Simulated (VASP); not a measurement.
## Ta: structure and properties in VASP

How well does PBEsol reproduce what experiment finds for Ta? The cell is relaxed first, and properties follow on it. The steps: first try, full relaxation (PBEsol), second relaxation, single point with fields (PBEsol), bands along the symmetry lines (PBEsol), density of states (PBEsol), volume scan with PBEsol, fit for PBEsol, optical spectrum (PBEsol) and electric field gradients (PBEsol). The start is a cell from a database of measured crystal structures.

Main program and level: VASP 6.6.1; PBEsol; plane waves and PAW (Ta_pv).

Experimental background.

“Pressure effects on the electronic structure and superconductivity of (TaNb)0.67(HfZrTi)0.33 high entropy alloy” (2019, arxiv:1910.08312) quotes from earlier work for Ta, bcc (bulk crystal): bulk modulus (experimental value at ambient conditions) 194 GPa [literature value at ambient conditions].

Most raw output is cut from this account.

### Step 1. Starting point

Symmetry: Im-3m, No. 229, cubic system. Conventional cell: a = 3.303 Å, b = 3.303 Å, c = 3.303 Å, α = 90.00°, β = 90.00°, γ = 90.00°. Nearest to Ta lie 8 Ta at 2.86 Å.

### Step 2. First try

This run is made with a changed input; what comes of it follows.

INCAR reads:

```
SYSTEM = Ta
PREC = Accurate
ENCUT = 400
EDIFF = 1E-06
NELM = 65
ISMEAR = 1
SIGMA = 0.2
LREAL = .FALSE.
ALGO = Normal
GGA = QQ
NBANDS = 11
LASPH = .TRUE.
LORBIT = 11
LWAVE = .FALSE.
LCHARG = .FALSE.
KPAR = 2
IBRION = 2
NSW = 30
ISIF = 3
EDIFFG = -0.01
```

POSCAR reads:

```
Ta
1.0
   -1.6512800000      1.6512800000      1.6512800000
    1.6512800000     -1.6512800000      1.6512800000
    1.6512800000      1.6512800000     -1.6512800000
Ta
1
Direct
    0.0000000000      0.0000000000      0.0000000000
```

KPOINTS reads:

```
Automatic mesh
0
Gamma
9 9 9
0 0 0
```

PAW data sets: Ta_pv (PBE family, release 64).

Run with:

```console
$ mpirun -np 2 vasp_std
```

The job ended after 2.6 s (2 MPI ranks of Intel Xeon 6975P-C (Granite Rapids), shared host).

The input was rejected at the start.

VASP's message: “Error: One of the selected functionals does not exist.”. No number of this run is used.

The fault in the input: unknown functional word (GGA = "QQ"). Use a GGA word that VASP lists.

### Step 3. Full relaxation (PBEsol)

The start need not lie at this functional's minimum. ISIF = 3 frees volume, shape and positions, and EDIFFG sets the threshold on forces and stress at which the search stops.

INCAR: that of step 2 with these lines changed.

```diff
@@ -4,3 +4,3 @@
 EDIFF = 1E-06
-NELM = 65
+NELM = 100
 ISMEAR = 1
@@ -9,3 +9,3 @@
 ALGO = Normal
-GGA = QQ
+GGA = PS
 NBANDS = 11
@@ -17,3 +17,3 @@
 IBRION = 2
-NSW = 30
+NSW = 60
 ISIF = 3
```

POSCAR is that of step 2.

KPOINTS is that of step 2.

Run with:

```console
$ mpirun -np 2 vasp_std
```

Wall time 5 s (2 MPI ranks); peak memory 0.24 GiB; 7.2 s of CPU time.

This run has no spin polarisation. Its electron count is odd, so without a moment it is a metal by construction. The k-mesh is coarse for a metal. The PAW data sets were made with PBE, which is usual practice but a small mismatch for other functionals. The run keeps the 48 symmetry operations of its start, so it cannot find a distortion of lower symmetry.

Step by step:

| step | energy less that of the first step (eV) | largest force (eV/Å) | pressure (GPa) | volume (Å³) |
| --- | --- | --- | --- | --- |
| 1 | 0.0000 | 0.0000 | -3.73 | 18.01 |
| 2 | 0.0142 | 0.0000 | 8.69 | 16.94 |
| 3 | -0.0043 | 0.0000 | -0.04 | 17.65 |

| conventional cell, symmetrised | before | after | change |
| --- | --- | --- | --- |
| a (Å) | 3.303 | 3.281 | -0.7 % |
| b (Å) | 3.303 | 3.281 | -0.7 % |
| c (Å) | 3.303 | 3.281 | -0.7 % |
| volume (Å³/atom) | 18.01 | 17.65 | -2.0 % |

Final coordinates:

```xyz
1
Lattice="-1.6403 1.6403 1.6403 1.6403 -1.6403 1.6403 1.6403 1.6403 -1.6403" Properties=species:S:1:pos:R:3 pbc="T T T"
Ta    0.0000    0.0000    0.0000
```

Numbers from this step:

| Quantity | Value |
| --- | --- |
| electrons | 11 |
| bands | 11 |
| irreducible k-points | 35 |
| symmetry operations | 48 |
| free energy (TOTEN) | -12.53 eV |
| energy at zero smearing | -12.53 eV |
| Fermi energy | 5.545 eV |
| pressure | -0.04328 GPa |
| metallic | yes |
| SCF cycles over all ionic steps | 23 |

It ends with forces that vanish by symmetry and a pressure of -0.04 GPa. The volume lies -2.0 % from that of the database's start, which holds the thermal and zero-point expansion of its experiment.

### Step 4. Second relaxation

The basis stayed that of the start cell while the cell moved. A rerun from the cell reached resets it; the error of the finite cutoff stays. The mesh changes with the cell too.

INCAR is that of step 3.

POSCAR reads:

```
Ta
1.0
   -1.6403092436      1.6403092436      1.6403092436
    1.6403092436     -1.6403092436      1.6403092436
    1.6403092436      1.6403092436     -1.6403092436
Ta
1
Direct
    0.0000000000      0.0000000000      0.0000000000
```

KPOINTS reads:

```
Automatic mesh
0
Gamma
10 10 10
0 0 0
```

Run with:

```console
$ mpirun -np 2 vasp_std
```

Wall time 5.4 s (2 MPI ranks); peak memory 0.25 GiB.

Step by step:

| step | energy less that of the first step (eV) | largest force (eV/Å) | pressure (GPa) | volume (Å³) |
| --- | --- | --- | --- | --- |
| 1 | 0.0000 | 0.0000 | 2.13 | 17.65 |
| 2 | 0.0057 | 0.0000 | -4.97 | 18.26 |
| 3 | -0.0011 | 0.0000 | -0.02 | 17.83 |

| conventional cell, symmetrised | before | after | change |
| --- | --- | --- | --- |
| a (Å) | 3.281 | 3.291 | +0.3 % |
| b (Å) | 3.281 | 3.291 | +0.3 % |
| c (Å) | 3.281 | 3.291 | +0.3 % |
| volume (Å³/atom) | 17.65 | 17.83 | +1.0 % |

Final coordinates:

```cif
data_structure
_symmetry_space_group_name_H-M 'P 1'
_symmetry_Int_Tables_number 1
_cell_length_a 2.8504
_cell_length_b 2.8504
_cell_length_c 2.8504
_cell_angle_alpha 109.471
_cell_angle_beta 109.471
_cell_angle_gamma 109.471
_cell_volume 17.83
loop_
_atom_site_label
_atom_site_type_symbol
_atom_site_fract_x
_atom_site_fract_y
_atom_site_fract_z
_atom_site_occupancy
Ta1 Ta 0.00000 0.00000 0.00000 1
```

Numbers from this step:

| Item | Value |
| --- | --- |
| irreducible k-points | 47 |
| free energy (TOTEN) | -12.54 eV |
| energy at zero smearing | -12.54 eV |
| Fermi energy | 5.406 eV |
| pressure | -0.01521 GPa |

It ends with forces that vanish by symmetry and a pressure of -0.02 GPa.

### Step 5. Single point with fields (PBEsol)

A single point on the relaxed cell gives a clean self-consistent state, with density, ELF and potential written out.

INCAR: that of step 4 with these lines changed.

```diff
@@ -14,7 +14,5 @@
 LWAVE = .FALSE.
-LCHARG = .FALSE.
-KPAR = 2
-IBRION = 2
-NSW = 60
-ISIF = 3
-EDIFFG = -0.01
+LCHARG = .TRUE.
+ISIF = 2
+LELF = .TRUE.
+LVHAR = .TRUE.
```

POSCAR reads:

```
Ta
1.0
   -1.6456617726      1.6456617726      1.6456617726
    1.6456617726     -1.6456617726      1.6456617726
    1.6456617726      1.6456617726     -1.6456617726
Ta
1
Direct
    0.0000000000      0.0000000000      0.0000000000
```

KPOINTS reads:

```
Automatic mesh
0
Gamma
9 9 9
0 0 0
```

Run with:

```console
$ mpirun -np 2 vasp_std
```

Wall time 3 s (2 MPI ranks); peak memory 0.2 GiB; 4.1 s of CPU time.

Numbers from this step:

* SCF cycles: 11
* bands: 12
* irreducible k-points: 35
* free energy (TOTEN): -12.53 eV
* energy at zero smearing: -12.53 eV
* Fermi energy: 5.464 eV
* pressure: -1.884 GPa

Valence electrons inside each PAW sphere by angular momentum. Sphere charges, by row:

| atom | s (e) | p (e) | d (e) | tot (e) |
| --- | --- | --- | --- | --- |
| Ta1 | 0.369 | 6.17 | 2.419 | 8.959 |

Electrostatic potential energy in the ac plane of the conventional cell at fractional y = 0.000, with atoms of Ta within 0.2 Å of it. With pseudopotentials it is smooth inside the atoms' cores, unlike the true potential.

Values in eV, 14 rows by 14 columns, each cell a mean:
```
-23 -23 -19 -15 -11  -4   0   1  -1  -6 -12 -16 -21 -23
-22 -20 -17 -13  -9  -3   1   2   0  -4 -10 -14 -18 -21
-17 -16 -14 -10  -5  -1   1   2   1  -2  -7 -11 -14 -16
-13 -12  -9  -6  -2   1   2   2   1   0  -3  -7 -10 -12
 -7  -6  -4  -1   0   1   2   2   2   1   0  -2  -4  -6
 -1   0   0   1   2   2   2   1   2   2   1   1   0  -1
  1   1   2   2   2   2   1   1   1   2   2   2   2   1
  0   0   1   1   2   2   1   1   2   2   2   1   1   0
 -4  -4  -2   0   1   1   2   2   2   1   1  -1  -3  -4
-11 -10  -8  -4  -1   1   2   2   2   0  -2  -5  -9 -11
-16 -15 -12  -9  -4   0   1   2   1  -1  -6 -10 -13 -15
-20 -19 -16 -12  -8  -2   1   2   0  -4  -9 -14 -17 -19
-23 -22 -19 -15 -10  -4   0   1   0  -6 -12 -16 -20 -23
-23 -23 -20 -16 -11  -4   0   1  -1  -7 -13 -17 -22 -23
```
Columns run along a (3.3 Å; values clipped at the 3rd and 97th percentile), rows up along c (3.3 Å), edges of the conventional cell, whose origin can differ from the input's. Atoms in or near the plane, at fractional coordinates: Ta at (0.00, 0.00).

ELF in the ac plane of the conventional cell at fractional y = 0.000, with atoms of Ta within 0.2 Å of it. It is the smooth field of the valence electrons, not physical close to the nuclei.

Ten even steps from '_' (0.01) to '@' (0.52), each cell a mean:
```
__::++##====**##++--++##==..
--++####==++##%%**==++####==
**####**++**@@@@%%++++**####
++++++++**%%@@@@@@##++++++++
--====**##@@@@@@@@%%##++==--
++++##%%@@@@%%%%%%@@@@%%**++
####@@@@@@@@%%##%%@@@@@@%%##
++**%%@@@@@@%%%%%%@@@@@@##**
--==++##%%@@@@@@@@@@%%**++==
======++**%%@@@@@@##**++====
**####++++##@@@@%%**++**####
==**%%##==++%%@@##==++####++
__::**##====**##++==++##++::
____==**==--++##++--++**--__
```
Columns run along a (3.3 Å), rows up along c (3.3 Å), edges of the conventional cell, whose origin can differ from the input's. Atoms in or near the plane, at fractional coordinates: Ta at (0.00, 0.00).

Valence density in the ac plane of the conventional cell at fractional y = 0.000, with atoms of Ta within 0.2 Å of it. It is the smooth field of the valence electrons, not physical close to the nuclei.

Values in e/Å³, 14 rows by 14 columns, each cell a mean:
```
4.1 3.7 2.7 1.4 0.6 0.3 0.2 0.2 0.2 0.3 0.8 1.8 3.1 3.9
3.3 3.0 2.0 1.1 0.5 0.3 0.2 0.2 0.2 0.3 0.6 1.3 2.4 3.1
1.9 1.7 1.1 0.6 0.4 0.3 0.2 0.2 0.2 0.3 0.4 0.7 1.3 1.8
0.8 0.7 0.5 0.4 0.3 0.3 0.2 0.2 0.2 0.3 0.3 0.4 0.6 0.8
0.4 0.3 0.3 0.3 0.3 0.2 0.2 0.2 0.2 0.2 0.3 0.3 0.3 0.3
0.2 0.2 0.2 0.2 0.2 0.2 0.2 0.2 0.2 0.2 0.2 0.2 0.2 0.2
0.2 0.2 0.2 0.2 0.2 0.2 0.2 0.2 0.2 0.2 0.2 0.2 0.2 0.2
0.2 0.2 0.2 0.2 0.2 0.2 0.2 0.2 0.2 0.2 0.2 0.2 0.2 0.2
0.3 0.3 0.3 0.3 0.2 0.2 0.2 0.2 0.2 0.2 0.3 0.3 0.3 0.3
0.6 0.6 0.4 0.3 0.3 0.2 0.2 0.2 0.2 0.3 0.3 0.4 0.5 0.6
1.5 1.3 0.9 0.5 0.3 0.3 0.2 0.2 0.2 0.3 0.4 0.6 1.1 1.4
2.9 2.6 1.7 0.9 0.4 0.3 0.2 0.2 0.2 0.3 0.5 1.1 2.0 2.7
3.9 3.6 2.6 1.3 0.6 0.3 0.2 0.2 0.2 0.3 0.7 1.7 3.0 3.7
4.3 3.9 2.9 1.5 0.6 0.3 0.2 0.2 0.2 0.4 0.8 1.9 3.3 4.1
```
Columns run along a (3.3 Å), rows up along c (3.3 Å), edges of the conventional cell, whose origin can differ from the input's. Atoms in or near the plane, at fractional coordinates: Ta at (0.00, 0.00).

In this run the pressure is -1.88 GPa, with stress components up to 1.88 GPa and forces up to 0.000 eV/Å, so either the cell is not fully relaxed at these settings or the loop stopped before the stress settled.

### Step 6. Bands along the symmetry lines (PBEsol)

The mesh alone shows little of the dispersion and can miss band extrema, so KPOINTS_OPT adds a path through the symmetry points after the self-consistent cycle.

INCAR reads:

```
SYSTEM = Ta
PREC = Accurate
ENCUT = 400
EDIFF = 1E-06
NELM = 100
ISMEAR = 1
SIGMA = 0.2
LREAL = .FALSE.
ALGO = Normal
GGA = PS
NBANDS = 16
LASPH = .TRUE.
LORBIT = 11
LWAVE = .FALSE.
LCHARG = .FALSE.
KPAR = 2
```

POSCAR is that of step 5.

KPOINTS is that of step 5.

KPOINTS_OPT reads:

```
Line mode
16
Line-mode
Reciprocal
  0.00000000   0.00000000   0.00000000 GAMMA
  0.50000000  -0.50000000   0.50000000 H

  0.50000000  -0.50000000   0.50000000 H
  0.00000000   0.00000000   0.50000000 N

  0.00000000   0.00000000   0.50000000 N
  0.00000000   0.00000000   0.00000000 GAMMA

  0.00000000   0.00000000   0.00000000 GAMMA
  0.25000000   0.25000000   0.25000000 P

  0.25000000   0.25000000   0.25000000 P
  0.50000000  -0.50000000   0.50000000 H

  0.25000000   0.25000000   0.25000000 P
  0.00000000   0.00000000   0.50000000 N
```

Run with:

```console
$ mpirun -np 2 vasp_std
```

Run time: 4.8 s. Hardware: 2 MPI ranks; peak memory 0.23 GiB; 7 s of CPU time.

Spin-orbit coupling is off here; with elements this heavy it splits and shifts levels by tenths of an eV or more.

This step gave:

| Property | Result |
| --- | --- |
| bands | 16 |

Electronic bands along the path, in eV, zero at the Fermi level; # counts the bands kept:

| point | #1 | #2 | #3 | #4 | #5 | #6 |
| --- | --- | --- | --- | --- | --- | --- |
| Γ | -8.03 | 0.67 | 0.67 | 0.67 | 3.97 | 3.97 |
| 0.47 of the way | -4.15 | -0.66 | 1.04 | 1.04 | 2.87 | 5.11 |
| H | -3.93 | -3.93 | 6.88 | 6.88 | 6.88 | 8.70 |
| 0.47 of the way | -3.05 | -2.22 | 1.42 | 1.82 | 7.29 | 8.15 |
| N | -4.49 | -1.64 | 1.60 | 3.86 | 4.90 | 7.86 |
| 0.47 of the way | -5.49 | -0.75 | -0.20 | 3.45 | 3.65 | 4.21 |
| Γ | -8.03 | 0.67 | 0.67 | 0.67 | 3.97 | 3.97 |
| 0.47 of the way | -4.98 | -0.95 | -0.95 | 3.97 | 3.97 | 4.82 |
| P | -1.29 | -1.29 | -1.29 | 5.08 | 5.08 | 7.11 |
| 0.47 of the way | -1.90 | -1.60 | -1.60 | 4.42 | 4.42 | 9.38 |
| H | -3.93 | -3.93 | 6.88 | 6.88 | 6.88 | 8.70 |
| jump to P | -1.29 | -1.29 | -1.29 | 5.08 | 5.08 | 7.11 |
| 0.47 of the way | -2.98 | -1.75 | 0.14 | 4.47 | 5.00 | 9.24 |
| N | -4.49 | -1.64 | 1.60 | 3.86 | 4.90 | 7.86 |

At these settings, which differ from those of the relaxation, the cell is under a tension of 1.9 GPa.

### Step 7. Density of states (PBEsol)

Here the states are counted by energy and projected on the atoms. The mesh is finer than in the run before.

INCAR: that of step 6 with these lines changed.

```diff
@@ -5,3 +5,3 @@
 NELM = 100
-ISMEAR = 1
+ISMEAR = -5
 SIGMA = 0.2
@@ -16 +16,2 @@
 KPAR = 2
+NEDOS = 2001
```

POSCAR is that of step 6.

KPOINTS reads:

```
Automatic mesh
0
Gamma
14 14 14
0 0 0
```

Run with:

```console
$ mpirun -np 2 vasp_std
```

It took 6.8 s on 2 MPI ranks; peak memory 0.26 GiB.

With tetrahedra the forces and stress of a metal are not exact derivatives of the energy.

This step gave:

```
irreducible k-points   : 104
free energy (TOTEN)    : -12.55 eV
Fermi energy           : 5.390 eV
pressure               : -1.666 GPa
DOS at the Fermi level : 1.429 states/eV/cell
```

The density of states has structure finer than the step of the table below, so its rows give means over 1 eV, whole bins alone (the curve runs from -12.0 to 7.95 eV). Peaks (eV: height): total -2.9: 1.24, -1.5: 2.77, -0.2: 2.12, 5.0: 3.24; Ta d -2.9: 0.577, -1.5: 1.71, -0.2: 1.16, 5.0: 2.75; Ta p -2.8: 0.0588, -1.5: 0.149, -0.2: 0.187, 5.1: 0.0624; Ta s -4.2: 0.137, -0.2: 0.0268, 5.1: 0.061.

States under -12.0 eV and over 7.9 eV are left out. Density of states against energy, zero at the Fermi level; means over each step; values in states/eV/cell:

| energy (eV) | total | Ta d | Ta p | Ta s |
| --- | --- | --- | --- | --- |
| -9 | 0 | 0 | 0 | 0 |
| -8 | 0.00868 | 0 | 9.5e-5 | 0.00370 |
| -7 | 0.0624 | 4.9e-4 | 0.00199 | 0.0252 |
| -6 | 0.115 | 0.00393 | 0.00635 | 0.0421 |
| -5 | 0.217 | 0.0243 | 0.0143 | 0.0658 |
| -4 | 0.636 | 0.202 | 0.0290 | 0.118 |
| -3 | 0.960 | 0.435 | 0.0437 | 0.0830 |
| -2 | 0.549 | 0.306 | 0.0299 | 0.0101 |
| -1 | 1.58 | 0.954 | 0.0917 | 0.00955 |
| 0 | 1.42 | 0.799 | 0.123 | 0.0159 |
| 1 | 0.361 | 0.196 | 0.0380 | 0.00463 |
| 2 | 0.512 | 0.360 | 0.0167 | 0.00846 |
| 3 | 0.906 | 0.676 | 0.0222 | 0.0120 |
| 4 | 1.10 | 0.886 | 0.0175 | 0.0115 |
| 5 | 1.72 | 1.41 | 0.0400 | 0.0367 |
| 6 | 0.535 | 0.385 | 0.0374 | 0.0161 |
| 7 | 0.360 | 0.262 | 0.0279 | 0.00940 |

The finer mesh and the other smearing move the Fermi level by -0.07 eV from the 9×9×9 run, one measure of the sampling error in the zero of the bands above. Of the states within 0.3 eV of the Fermi level, the largest shares in the PAW spheres are Ta d 56 % and Ta p 9 %. The rest lies in smaller channels or between the spheres.

### Step 8. Volume scan with PBEsol, volume scale 0.94

An equation of state needs energies on both sides of the minimum, all on one mesh and cutoff.

INCAR reads:

```
SYSTEM = Ta
PREC = Accurate
ENCUT = 400
EDIFF = 1E-06
NELM = 100
ISMEAR = 1
SIGMA = 0.2
LREAL = .FALSE.
ALGO = Normal
GGA = PS
NBANDS = 11
LASPH = .TRUE.
LORBIT = 11
LWAVE = .FALSE.
LCHARG = .FALSE.
KPAR = 2
ISIF = 2
```

POSCAR reads:

```
Ta
1.0
   -1.6120674121      1.6120674121      1.6120674121
    1.6120674121     -1.6120674121      1.6120674121
    1.6120674121      1.6120674121     -1.6120674121
Ta
1
Direct
    0.0000000000      0.0000000000      0.0000000000
```

KPOINTS reads:

```
Automatic mesh
0
Gamma
9 9 9
0 0 0
```

Run with:

```console
$ mpirun -np 2 vasp_std
```

The job ended after 2 s (2 MPI ranks; peak memory 0.21 GiB).

The scan keeps the cell's shape and the fractional positions fixed.

This step gave:

```yaml
bands: 11
irreducible_k_points: 35
free_energy_toten: -12.50 eV
fermi_energy: 5.976 eV
pressure: 11.25 GPa
```

The pressure here is 11.25 GPa.

### Step 9. Volume scan with PBEsol, volume scale 0.96

INCAR is that of step 8.

POSCAR reads:

```
Ta
1.0
   -1.6234203735      1.6234203735      1.6234203735
    1.6234203735     -1.6234203735      1.6234203735
    1.6234203735      1.6234203735     -1.6234203735
Ta
1
Direct
    0.0000000000      0.0000000000      0.0000000000
```

KPOINTS is that of step 8.

Run with:

```console
$ mpirun -np 2 vasp_std
```

The job ended after 2.2 s (2 MPI ranks; peak memory 0.22 GiB; 2.7 s of CPU time).

This step gave:

```
free energy (TOTEN)     : -12.52 eV
energy at zero smearing : -12.52 eV
Fermi energy            : 5.804 eV
pressure                : 6.334 GPa
```

The pressure falls from 11.25 to 6.33 GPa.

The run ends at a pressure of 6.33 GPa.

### Step 10. Volume scan with PBEsol, volume scale 0.98

INCAR is that of step 9.

POSCAR reads:

```
Ta
1.0
   -1.6346167299      1.6346167299      1.6346167299
    1.6346167299     -1.6346167299      1.6346167299
    1.6346167299      1.6346167299     -1.6346167299
Ta
1
Direct
    0.0000000000      0.0000000000      0.0000000000
```

KPOINTS is that of step 9.

Run with:

```console
$ mpirun -np 2 vasp_std
```

It took 2 s on 2 MPI ranks; peak memory 0.21 GiB; 2.7 s of CPU time.

The pressure falls from 6.33 to 2.00 GPa.

The run ends at a pressure of 2.00 GPa.

### Step 11. Volume scan with PBEsol, volume scale 1

INCAR is that of step 10.

POSCAR reads:

```
Ta
1.0
   -1.6456617726      1.6456617726      1.6456617726
    1.6456617726     -1.6456617726      1.6456617726
    1.6456617726      1.6456617726     -1.6456617726
Ta
1
Direct
    0.0000000000      0.0000000000      0.0000000000
```

KPOINTS is that of step 10.

Run with:

```console
$ mpirun -np 2 vasp_std
```

Run time: 2.4 s. Hardware: 2 MPI ranks; peak memory 0.23 GiB.

The pressure falls from 2.00 to -1.88 GPa, so it vanishes between these two volumes.

### Step 12. Volume scan with PBEsol, volume scale 1.02

INCAR is that of step 11.

POSCAR reads:

```
Ta
1.0
   -1.6565605126      1.6565605126      1.6565605126
    1.6565605126     -1.6565605126      1.6565605126
    1.6565605126      1.6565605126     -1.6565605126
Ta
1
Direct
    0.0000000000      0.0000000000      0.0000000000
```

KPOINTS is that of step 11.

Run with:

```console
$ mpirun -np 2 vasp_std
```

The job ended after 2.6 s (2 MPI ranks; peak memory 0.23 GiB; 3.4 s of CPU time).

The pressure falls from -1.88 to -5.41 GPa.

The run ends at a pressure of -5.41 GPa.

### Step 13. Volume scan with PBEsol, volume scale 1.04

INCAR is that of step 12.

POSCAR reads:

```
Ta
1.0
   -1.6673177004      1.6673177004      1.6673177004
    1.6673177004     -1.6673177004      1.6673177004
    1.6673177004      1.6673177004     -1.6673177004
Ta
1
Direct
    0.0000000000      0.0000000000      0.0000000000
```

KPOINTS is that of step 12.

Run with:

```console
$ mpirun -np 2 vasp_std
```

The job ended after 2.4 s (2 MPI ranks; peak memory 0.22 GiB).

The pressure falls from -5.41 to -8.65 GPa.

The run ends at a pressure of -8.65 GPa.

### Step 14. Volume scan with PBEsol, volume scale 1.06

A prediction first. A parabola through the 6 pressures of evenly scaled cells so far, P = -1.92 -186.8 t +411 t² GPa with t = ln(V/V₁) and V₁ the volume at scale 1, gives -11.41 GPa at t = +0.0583.

INCAR is that of step 13.

POSCAR reads:

```
Ta
1.0
   -1.6779378447      1.6779378447      1.6779378447
    1.6779378447     -1.6779378447      1.6779378447
    1.6779378447      1.6779378447     -1.6779378447
Ta
1
Direct
    0.0000000000      0.0000000000      0.0000000000
```

KPOINTS is that of step 13.

Run with:

```console
$ mpirun -np 2 vasp_std
```

The job ended after 2.6 s (2 MPI ranks; peak memory 0.22 GiB; 3.4 s of CPU time).

The pressure falls from -8.65 to -11.64 GPa. The parabola predicted -11.41 GPa, +0.23 GPa off.

(Continued in part 2 of 2.)

[Lines on the potential files, build, host, timing and source positions are cut from VASP's logs without a mark.]

[Logs are printed without paths, hosts, clocks, repeated set-up lines and the standing remarks that a program may print on its own settings, such as how far it seeks lower states.]

[Hosts, paths, dates, database ids (printed as entryN), source tags and the programs' standing remarks are cut or masked in the printed files.]

[A measured line is paired with the nearest computed mode of its activity, which favours agreement.]

[In band tables of VASP the shares of atoms and orbitals are scaled to a sum of 1 inside the atoms' spheres.]
